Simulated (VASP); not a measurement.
# BaTlO3 in VASP: further runs, part 2 of 3

VASP 6.6.1.

**3. Single point, PBEsol**

This run uses another cell than the first one, of 24.04 Å³/atom.

The input, INCAR:

```
PREC = Accurate ; ENCUT = 520
EDIFF = 1E-6 ; ISMEAR = -1
SIGMA = 0.1 ; LREAL = False
LASPH = True ; NELM = 60
ALGO = Normal ; ISIF = 2
LWAVE = False ; LCHARG = True
GGA = PS ; LELF = True
LVHAR = True ; NBANDS = 28
```

The input, KPOINTS:

```
regular mesh
0
Gamma
  4 4 4
```

The input, POSCAR:

```
BaTlO3
1.0
    4.3502420000      0.0000000000      0.0000000000
    0.0000000000      4.3502420000      0.0000000000
    0.0000000000      0.0000000000      6.3502420000
Ba Tl O
1 1 3
Direct
    0.0000000000      0.0000000000      0.0000000000
    0.5000000000      0.5000000000      0.3425256864
    0.5000000000      0.5000000000      0.0000000000
    0.5000000000      0.0000000000      0.3425256864
    0.0000000000      0.5000000000      0.3425256864
```

Potentials or basis: VASP PAW PBE potentials, release 64 (Ba_sv, Tl_d, O).

Launch:

```bash
$ cat potpaw_PBE.64/Ba_sv/POTCAR potpaw_PBE.64/Tl_d/POTCAR potpaw_PBE.64/O/POTCAR > POTCAR
$ mpirun -np 1 vasp_std > vasp.out
```

OUTCAR:

```text
PREC = Accurate
   ENCUT = 520
   EDIFF = 1E-6
   ISMEAR = -1
   LREAL = False
   LASPH = True
   NELM = 60
   ISIF = 2
   GGA = PS

 ion  position               nearest neighbor table
   1  0.000  0.000  0.000-   4 3.08   5 3.08   5 3.08   4 3.08   3 3.08   3 3.08   3 3.08   3 3.08
                             2 3.77   2 3.77   2 3.77   2 3.77
   2  0.500  0.500  0.343-   3 2.18   4 2.18   5 2.18   4 2.18   5 2.18   1 3.77   1 3.77   1 3.77
                             1 3.77
   3  0.500  0.500  0.000-   2 2.18   1 3.08   1 3.08   1 3.08   1 3.08
   4  0.500  0.000  0.343-   2 2.18   2 2.18   1 3.08   1 3.08
   5  0.000  0.500  0.343-   2 2.18   2 2.18   1 3.08   1 3.08

  LATTYP: Found a simple tetragonal cell.
 ALAT       =     4.3502420000
 C/A-ratio  =     1.4597445383

  Lattice vectors:

 A1 = (   4.3502420000,   0.0000000000,   0.0000000000)
 A2 = (   0.0000000000,   4.3502420000,   0.0000000000)
 A3 = (   0.0000000000,   0.0000000000,   6.3502420000)

Analysis of symmetry for initial positions (statically):
=====================================================================
 Subroutine PRICEL returns:
 Original cell was already a primitive cell.

 Routine SETGRP: Setting up the symmetry group for a
 simple tetragonal supercell.

 Subroutine GETGRP returns: Found  8 space group operations
 (whereof  8 operations were pure point group operations)
 out of a pool of 16 trial point group operations.

The static configuration has the point symmetry C_4v.

Analysis of symmetry for dynamics (positions and initial velocities):
=====================================================================
 Subroutine PRICEL returns:
 Original cell was already a primitive cell.

 Routine SETGRP: Setting up the symmetry group for a
 simple tetragonal supercell.

 Subroutine GETGRP returns: Found  8 space group operations
 (whereof  8 operations were pure point group operations)
 out of a pool of 16 trial point group operations.

The dynamic configuration has the point symmetry C_4v.

 Subroutine INISYM returns: Found  8 space group operations
 (whereof  8 operations are pure point group operations),
 and found     1 'primitive' translations

----------------------------------------------------------------------------------------

                                     Primitive cell

  volume of cell :     120.1758

  direct lattice vectors                    reciprocal lattice vectors
     4.350242000  0.000000000  0.000000000     0.229872269  0.000000000  0.000000000
     0.000000000  4.350242000  0.000000000     0.000000000  0.229872269  0.000000000
     0.000000000  0.000000000  6.350242000     0.000000000  0.000000000  0.157474314

  length of vectors
     4.350242000  4.350242000  6.350242000     0.229872269  0.229872269  0.157474314

  position of ions in fractional coordinates (direct lattice)
     0.000000000  0.000000000  0.000000000
     0.500000000  0.500000000  0.342525686
     0.500000000  0.500000000  0.000000000
     0.500000000  0.000000000  0.342525686
     0.000000000  0.500000000  0.342525686

  ion indices of the primitive-cell ions
   primitive index   ion index
                 1           1
                 2           2
                 3           3
                 4           4
                 5           5

[... 23 lines left out ...]

 Found     18 irreducible k-points:

 Following reciprocal coordinates:
            Coordinates               Weight
  0.000000  0.000000  0.000000      1.000000
  0.250000  0.000000  0.000000      4.000000
  0.500000  0.000000  0.000000      2.000000
  0.250000  0.250000  0.000000      4.000000
  0.500000  0.250000  0.000000      4.000000
  0.500000  0.500000  0.000000      1.000000
[... 10 lines left out ...]
  0.500000  0.250000  0.500000      4.000000
  0.500000  0.500000  0.500000      1.000000
   k-points           NKPTS =     18   k-points in BZ     NKDIM =     18   number of bands    NBANDS=     28
   number of dos      NEDOS =    301   number of ions     NIONS =      5
   total plane-waves  NPLWV =  49152
   dimension x,y,z NGX =    32 NGY =   32 NGZ =   48
   dimension x,y,z NGXF=    64 NGYF=   64 NGZF=   96
   ions per type =               1   1   3
   NGX,Y,Z   is equivalent  to a cutoff of  12.23, 12.23, 12.57 a.u.
   NGXF,Y,Z  is equivalent  to a cutoff of  24.46, 24.46, 25.13 a.u.
 SYSTEM =  unknown system
   PREC   = accura    normal or accurate (medium, high low for compatibility)
   ISTART =      0    job   : 0-new  1-cont  2-samecut
   ICHARG =      2    charge: 1-file 2-atom 10-const
   ISPIN  =      1    spin polarized calculation?
   LNONCOLLINEAR =      F non collinear calculations
   LSORBIT =      F    spin-orbit coupling
   LASPH  =      T    aspherical Exc in radial PAW
   ENCUT  =  520.0 eV  38.22 Ry    6.18 a.u.   8.09  8.09 11.81*2*pi/ulx,y,z
   NELM   =     60;   NELMIN=  2; NELMDL= -5     # of ELM steps
   EDIFF  = 0.1E-05   stopping-criterion for ELM
   LREAL  =      F    real-space projection
   EDIFFG = 0.1E-04   stopping-criterion for IOM
   NSW    =      0    number of steps for IOM
   IBRION =     -1    ionic relax: 0-MD 1-quasi-New 2-CG
   NFREE  =      0    steps in history (QN), initial steepest desc. (CG)
   ISIF   =      2    stress and relaxation
   ISYM   =      2    0-nonsym 1-usesym 2-fastsym
   POTIM  = 0.5000    time-step for ionic-motion
   TEBEG  =    0.0;   TEEND  =   0.0 temperature during run
   PSTRESS=    0.0 pullay stress
   NELECT =      41.0000    total number of electrons
   NUPDOWN=      -1.0000    fix difference up-down
   EMIN   =  10.00;   EMAX   =-10.00  energy-range for DOS
   EFERMI =   0.00;   METHOD = LEGACY
   ISMEAR =    -1;   SIGMA  =   0.10  broadening in eV -4-tet -1-fermi 0-gaus
   EFERMI_NEDOS =   21; number of points for ismear=-14 and -15
   IALGO  =     38    algorithm
   IMIX   =      4    mixing-type and parameters
     AMIX     =   0.40;   BMIX     =  1.00
     AMIX_MAG =   1.60;   BMIX_MAG =  1.00
  volume/ion in A,a.u.               =      24.04       162.20
  Fermi-wavevector in a.u.,A,eV,Ry     =   1.143924  2.161702 17.804061  1.308562
  Thomas-Fermi vector in A             =   2.280617
   LORBIT       =      0    0 simple, 1 ext, 2 COOP (PROOUT), +10 PAW based schemes
   GGA     = PS    functional components
   LHFCALC =     F    Hartree Fock is set to
   AEXX    =    0.0000 exact exchange contribution
   IVDW    =     0    specifies the selected vdW correction
   LEPSILON=     F    determine dielectric tensor
   LRPA    =     F    only Hartree local field effects (RPA)
 non-spin polarized calculation
  energy-cutoff  :      520.00
  volume of cell :      120.18
 maximum number of plane-waves:      3264
   NGX = 17   NGY = 17   NGZ = 23

 number of electron      40.9999986 magnetization

 Free energy of the ion-electron system (eV)
  ---------------------------------------------------
  ext. energy  EPLUGINS =         0.00000000
  ---------------------------------------------------
  free energy    TOTEN  =       -25.22897894 eV

  energy without entropy =      -25.05012060  energy(sigma->0) =      -25.13954977

 E-fermi :   0.2438     XC(G=0):  -8.3354

 val. band max:        0.2310182798   @ k =   0.5000   0.0000   0.5000
 cond. band min:       0.2570214801   @ k =   0.5000   0.2500   0.2500
 fundamental gap:      0.0260032002
 Fermi energy:         0.2437865054

 k-point     1 :       0.0000    0.0000    0.0000
  band No.  band energies     occupation
      1     -26.0096      2.00000
      2     -16.4002      2.00000
      3     -15.9363      2.00000
      4     -15.0940      2.00000
      5     -11.1322      2.00000
      6     -10.9970      2.00000
[... 547 lines left out ...]
     27       8.3704      0.00000
     28       8.8300      0.00000

------------------------ aborting loop because EDIFF is reached ----------------------------------------

  FORCE on cell =-STRESS in cart. coord.  units (eV):
  Direction    XX          YY          ZZ          XY          YZ          ZX
  --------------------------------------------------------------------------------------
  -------------------------------------------------------------------------------------
  Total       -4.9347693     -4.9347693     -3.0854057      0.0000000      0.0000000      0.0000000
  in kB      -65.7900662    -65.7900662    -41.1344558      0.0000000      0.0000000      0.0000000
  external PRESSURE =     -57.5715294 kB  Pullay stress =       0.0000000 kB

 VOLUME and BASIS-vectors are now :
 -----------------------------------------------------------------------------
  energy-cutoff  :      520.00
  volume of cell :      120.18
      direct lattice vectors                 reciprocal lattice vectors
     4.350242000  0.000000000  0.000000000     0.229872269  0.000000000  0.000000000
     0.000000000  4.350242000  0.000000000     0.000000000  0.229872269  0.000000000
     0.000000000  0.000000000  6.350242000     0.000000000  0.000000000  0.157474314

 POSITION                                       TOTAL-FORCE (eV/Angst)
 -----------------------------------------------------------------------------------
      0.00000      0.00000      0.00000         0.000000     -0.000000      1.236949
      2.17512      2.17512      2.17512         0.000000     -0.000000      0.469045
      2.17512      2.17512      0.00000         0.000000      0.000000     -0.725307
      2.17512      0.00000      2.17512         0.000000     -0.000000     -0.490343
      0.00000      2.17512      2.17512         0.000000     -0.000000     -0.490343
 -----------------------------------------------------------------------------------
    total drift:                                0.000000     -0.000000      0.000380

  FREE ENERGIE OF THE ION-ELECTRON SYSTEM (eV)
  ---------------------------------------------------
  free  energy   TOTEN  =       -25.2289789443 eV

  energy  without entropy=      -25.0501206020  energy(sigma->0) =      -25.13954977
```

It took 29 s on 1 thread of Intel Xeon 6975P-C (Granite Rapids), shared host; peak memory 0.24 GiB.

What came out:

| Property | Result |
| --- | --- |
| Free energy | -25.2290 eV |
| Largest force | 1.237 eV/Å |
| Band gap on the k mesh | zero (an odd number of electrons rules out a gap without spin polarisation) |

Forces on the atoms (eV/Å):
```
Ba   0.000  0.000  1.237
Tl   0.000  0.000  0.469
O    0.000  0.000 -0.725
O    0.000  0.000 -0.490
O    0.000  0.000 -0.490
```

Caveat: the k points lie up to 0.36 Å⁻¹ apart, too coarse for converged energies and pressures of a metal; the PAW data sets were made with another functional, which shifts forces and pressure a little; spin-orbit coupling is left out, which moves the levels of the heavy elements; an odd number of electrons without spin polarisation forces a metal; a magnetic or distorted state may lie lower.

**4. Single point, PBEsol**

This run uses another cell than the first one, of 27.82 Å³/atom.

The input, INCAR:

```
SYSTEM = BaTlO3
ALGO = Normal
EDIFF = 1E-6
ENCUT = 520
GGA = PS
ISIF = 2
ISMEAR = -1
LASPH = .TRUE.
LCHARG = .FALSE.
LREAL = .FALSE.
LWAVE = .FALSE.
NBANDS = 28
NELM = 60
PREC = Accurate
SIGMA = 0.1
```

The input, KPOINTS:

```
k-points
0
G
  4 4 4
  0 0 0
```

The input, POSCAR:

```
BaTlO3
1.0
    4.3502420000      0.0000000000      0.0000000000
    0.0000000000      4.3502420000      0.0000000000
    0.0000000000      0.0000000000      7.3502420000
Ba Tl O
1 1 3
Direct
    0.0000000000      0.0000000000      0.0000000000
    0.5000000000      0.5000000000      0.2959250865
    0.5000000000      0.5000000000      0.0000000000
    0.5000000000      0.0000000000      0.2959250865
    0.0000000000      0.5000000000      0.2959250865
```

Launch:

```bash
$ cat potpaw_PBE.64/Ba_sv/POTCAR potpaw_PBE.64/Tl_d/POTCAR potpaw_PBE.64/O/POTCAR > POTCAR
$ mpirun -np 1 vasp_std > vasp.out
```

It took 41 s on 1 thread of Intel Xeon 6975P-C (Granite Rapids), shared host; peak memory 0.26 GiB.

It converged, with:

```yaml
Free_energy: -25.0504 eV
Largest_force: 1.581 eV/Å
Band_gap_on_the_k_mesh: zero (an odd number of electrons rules out a gap without spin polarisation)
```

Forces in eV/Å, atoms in the order of the input:
```
Ba   0.000  0.000  1.581
Tl   0.000  0.000  0.485
O    0.000  0.000 -0.826
O    0.000  0.000 -0.620
O    0.000  0.000 -0.620
```

Levels at points of the mesh, in eV from the Fermi level:
```
           k point  band 17  band 18  band 19  band 20  band 21  band 22  band 23  band 24  band 25  band 26
(0.00, 0.00, 0.00)    -0.82    -0.60    -0.60    -0.30    -0.30     0.81     4.09     4.12     4.86     6.31
(0.50, 0.00, 0.00)    -1.12    -0.77    -0.54    -0.27    -0.08     3.75     4.73     5.12     5.71     6.53
(0.50, 0.50, 0.00)    -0.63    -0.26    -0.26     0.16     0.92     4.92     4.97     4.97     5.33     5.88
(0.00, 0.00, 0.50)    -0.82    -0.60    -0.60    -0.30    -0.30     1.11     3.73     4.16     4.91     6.35
(0.50, 0.00, 0.50)    -1.11    -0.77    -0.54    -0.26    -0.06     3.79     4.85     4.94     5.62     6.56
(0.50, 0.50, 0.50)    -0.55    -0.23    -0.23     0.16     0.92     4.59     4.66     4.66     5.53     5.81
```

Caveat: the k points lie up to 0.36 Å⁻¹ apart, too coarse for converged energies and pressures of a metal; the PAW data sets were made with another functional, which shifts forces and pressure a little; spin-orbit coupling is left out, which moves the levels of the heavy elements; an odd number of electrons without spin polarisation forces a metal; a magnetic or distorted state may lie lower.

(Continued in part 3 of 3.)

The gap in the log of VASP goes by the Fermi energy; the results here count the filled bands.